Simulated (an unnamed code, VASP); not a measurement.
# Cross-check of TiSb2 between VASP and the unnamed code, part 2 of 2

Wanted: the spread between two codes on one cell, functional and k mesh.

VASP 6.6.1 and the unnamed code.

So far. Step 2 (unnamed code: single point, PBEsol): The run ends at a pressure of -1.86 GPa, with forces up to 0.16 eV/Å. Step 3 (VASP: single point, PBEsol): The run ends at a pressure of -1.88 GPa, with forces up to 0.18 eV/Å.

### 5. VASP: zone-centre phonons, LDA

Level of this step: LDA; plane waves and PAW (Sb, Ti_sv) (VASP).

Second derivatives magnify differences that forces hide, and they need a tight electronic threshold.

The input, INCAR:

```
SYSTEM = TiSb2
PREC = Accurate
ENCUT = 450
EDIFF = 1E-08
NELM = 100
ISMEAR = 1
SIGMA = 0.15
LREAL = .FALSE.
ALGO = Normal
GGA = CA
NBANDS = 28
LORBIT = 11
LWAVE = .FALSE.
LCHARG = .FALSE.
KPAR = 4
IBRION = 8
ISIF = 2
```

The input, POSCAR:

```
TiSb2
1.0
   -3.3264000000      3.3264000000      2.9035500000
    3.3264000000     -3.3264000000      2.9035500000
    3.3264000000      3.3264000000     -2.9035500000
Sb Ti
4 2
Direct
    0.8467779613      0.6532220387      0.5000000000
    0.3467779613      0.8467779613      0.1935559226
    0.1532220387      0.3467779613      0.5000000000
    0.6532220387      0.1532220387      0.8064440774
    0.7500000000      0.7500000000      0.0000000000
    0.2500000000      0.2500000000      0.0000000000
```

The input, KPOINTS:

```
Automatic mesh
0
Gamma
8 8 8
0 0 0
```

PAW data sets: Sb and Ti_sv (LDA family, release 64).

Launch:

```console
> mpirun -np 4 vasp_std
```

Numbers of over 12 decimals in the logs are rounded to 6 here.

The program printed:

```text
[banner, memory and clock lines left out]
running    4 mpi-ranks, on    1 nodes
[...]
LDA part: xc-table for (Slater(with rela. corr.)+CA(PZ))
 , standard interpolation
 POSCAR, INCAR and KPOINTS ok, starting setup
[...]
entering main loop
       N       E                     dE             d eps       ncg     rms          rms(c)
DAV:   1     0.410265520889E+03    0.41027E+03   -0.17910E+04  3320   0.136E+03
DAV:   2     0.100643019675E+02   -0.40020E+03   -0.39123E+03  3564   0.400E+02
DAV:   3    -0.370623757849E+02   -0.47127E+02   -0.46249E+02  5448   0.122E+02
DAV:   4    -0.415140854888E+02   -0.44517E+01   -0.44253E+01  5240   0.322E+01
[...]
DAV:  14    -0.391959266038E+02   -0.67116E-08   -0.47293E-07  5268   0.409E-03    0.168E-03
DAV:  15    -0.391959265889E+02    0.14945E-07   -0.46876E-08  3696   0.119E-03    0.565E-04
DAV:  16    -0.391959265875E+02    0.13720E-08   -0.17997E-08  3088   0.758E-04
   1 F= -.39195927E+02 E0= -.39196913E+02  d E =0.295996E-02
[...]
RMM:  22    -0.724747479555E+00   -0.39338E-07   -0.13347E-06 22412   0.128E-03    0.384E-05
RMM:  23    -0.724747486102E+00   -0.65473E-08   -0.12284E-06 22361   0.120E-03    0.444E-05
RMM:  24    -0.724747562080E+00   -0.75978E-07   -0.10131E-06 21737   0.113E-03    0.395E-05
 first order change of Fermi-energy  -0.38036E-03
 force on displaced ion       5 direction 1 :  -8.952  -0.000   0.000
 Linear response progress:
  Degree of freedom:   4/  4
       N       E                     dE             d eps       ncg     rms          rms(c)
RMM:   1    -0.663793181857E+00   -0.66379E+00    0.21448E+01  4431   0.113E+02
RMM:   2    -0.611650567643E+00    0.52143E-01   -0.51626E-01  7718   0.464E+00    0.187E-01
RMM:   3    -0.611003470910E+00    0.64710E-03   -0.29267E-02  8604   0.112E+00    0.858E-02
RMM:   4    -0.612545746800E+00   -0.15423E-02   -0.17187E-02 10764   0.485E-01    0.372E-02
[...]
RMM:  23    -0.613975679916E+00   -0.49472E-07   -0.15128E-06 11039   0.105E-03    0.529E-05
RMM:  24    -0.613975669046E+00    0.10870E-07   -0.12088E-06 11164   0.996E-04    0.469E-05
RMM:  25    -0.613975747165E+00   -0.78119E-07   -0.11729E-06 11614   0.950E-04    0.541E-05
 first order change of Fermi-energy   0.18485E-03
 force on displaced ion       5 direction 3 :  -0.000   0.000  -7.823
 Linear response finished
```

OUTCAR, selected parts (step 5):

```text
[... 1 further part left out ...]
```

### 6. The unnamed code: zone-centre phonons, LDA

The same cell, functional (in two slightly different forms), mesh and smearing now go to the unnamed code, which takes its cutoff from its data sets.

The cell is taken from a series of VASP runs on this material, whose earlier steps may have relaxed, scaled or displaced it; both programs get it as it stands.

The input, input.yaml:

```yaml
crystal:
  lattice:
    - [-3.3264, 3.3264, 2.90355]
    - [3.3264, -3.3264, 2.90355]
    - [3.3264, 3.3264, -2.90355]
  atoms:
    - { symbol: Sb, position: [0.8467779613, 0.6532220387, 0.5] }
    - { symbol: Sb, position: [0.3467779613, 0.8467779613, 0.1935559226] }
    - { symbol: Sb, position: [0.1532220387, 0.3467779613, 0.5] }
    - { symbol: Sb, position: [0.6532220387, 0.1532220387, 0.8064440774] }
    - { symbol: Ti, position: [0.75, 0.75, 0.0] }
    - { symbol: Ti, position: [0.25, 0.25, 0.0] }
hamiltonian:
  xc: lda
  pseudopotentials: { kind: paw }
kpoints:
  mp_grid: { grid: [8, 8, 8] }
scf:
  occupations: { method: methfessel_paxton, width: 0.15 }
phonons:
  method: dfpt
  qpoints: [[0, 0, 0]]
```

Launch:

```console
> dft run input.yaml --threads 4 --pin off --max-ram 9216MiB --backend cpu --events-out ev --progress --plain --runs-dir out
```

The program printed:

```text
[...]
Crystal: 6 atoms, lattice volume = 128.510 Å³
Basis set: ecut = 420 eV, 2513 PW (Γ), exchange–correlation on 80×80×80 points (8 copies of the dense FFT grid, shifted against one another)
Bands: 51, of which v1, the nominal top of the filled ones, is band 42 counted from 1 (41 counted from 0)
Symmetry: 16 space group operations
k-points: 260 of 512 (irreducible under 1 space group operation, time reversal used)
[...]
non-analytic LO–TO correction: not included (Born effective charges unavailable; polar crystals: no LO–TO splitting at Γ)
--- Phonons (arbitrary-q DFPT): 1 explicit q-point ---
  q = [0, 0, 0] (of the zone-centre solve; hermiticity 5.10e-6, symmetrization 3.37e-7): -0.00 -0.00 0.00 82.98 82.98 94.88 105.85 105.85 123.75 133.32 164.83 168.25 169.90 226.02 226.02 249.90 249.90 265.29
  sum rule: each row above includes the acoustic sum rule's correction from the zone centre's row sums; it moved no ω² by more than (0.45 cm⁻¹)²
[key lines of the parts left out:]
SCF converged after 9 iterations
Free energy (F): -30246.700195 eV
Fermi energy:    13.415100 eV
```

It took 7.7 min on 4 threads of Arm Neoverse N1, shared host; peak memory 5.3 GiB; 30 min of CPU time.

### 7. Side by side

What differs besides the data sets and the points named for the pairs above, as far as they apply: the two LDA forms differ slightly; the cutoff is 420 eV in the unnamed code and 450 eV in VASP; VASP's log shows a relativistic correction to its local exchange, the unnamed code's none. Total energies have different zeros and are not compared.

The two programs side by side:

| quantity | unnamed code | VASP | difference |
| --- | --- | --- | --- |
| optical mode 1 to 2 (cm⁻¹) | 83.0 | 83.6 | -0.72 % |
| optical mode 3 (cm⁻¹) | 94.9 | 95.5 | -0.68 % |
| optical mode 4 to 5 (cm⁻¹) | 105.8 | 106.5 | -0.62 % |
| optical mode 6 (cm⁻¹) | 123.8 | 124.1 | -0.25 % |
| optical mode 7 (cm⁻¹) | 133.3 | 133.5 | -0.11 % |
| optical mode 8 (cm⁻¹) | 164.8 | 167.5 | -1.61 % |
| optical mode 9 (cm⁻¹) | 168.2 | 168.8 | -0.33 % |
| optical mode 10 (cm⁻¹) | 169.9 | 172.9 | -1.74 % |
| optical mode 11 to 12 (cm⁻¹) | 226.0 | 227.0 | -0.42 % |
| optical mode 13 to 14 (cm⁻¹) | 249.9 | 250.8 | -0.37 % |
| optical mode 15 (cm⁻¹) | 265.3 | 266.5 | -0.44 % |

Modes are paired by rising frequency and degeneracy, not by their patterns, so a pair may still set unlike modes beside each other.

### 8. Outcome

```yaml
r_m_s_force_difference_single_point_pbesol: 10 meV/Å
r_m_s_difference_of_the_optical_zone_centre_modes_each_program_s_sorted_by_frequency_zone_centre_phonons_lda: 1.3 cm⁻¹
difference_in_optical_mode_10_zone_centre_phonons_lda: -1.7 %
```

The r.m.s. force difference is 10 meV/Å (single point, PBEsol), within the 12 meV/Å picked in this series as the mark of a large difference. Among the rows given in per cent, the largest difference of the zone-centre phonons, LDA pair is in optical mode 10, -1.7 %. How closely two codes agree says nothing of how well the functional describes the real material.

[Lines on the potential files, build, host, timing and source positions are cut from VASP's logs without a mark.]

[Logs are printed without paths, hosts, clocks, repeated set-up lines and the standing remarks that a program may print on its own settings, such as how far it seeks lower states.]

[Hosts, paths, dates, database ids (printed as entryN), source tags and the programs' standing remarks are cut or masked in the printed files.]
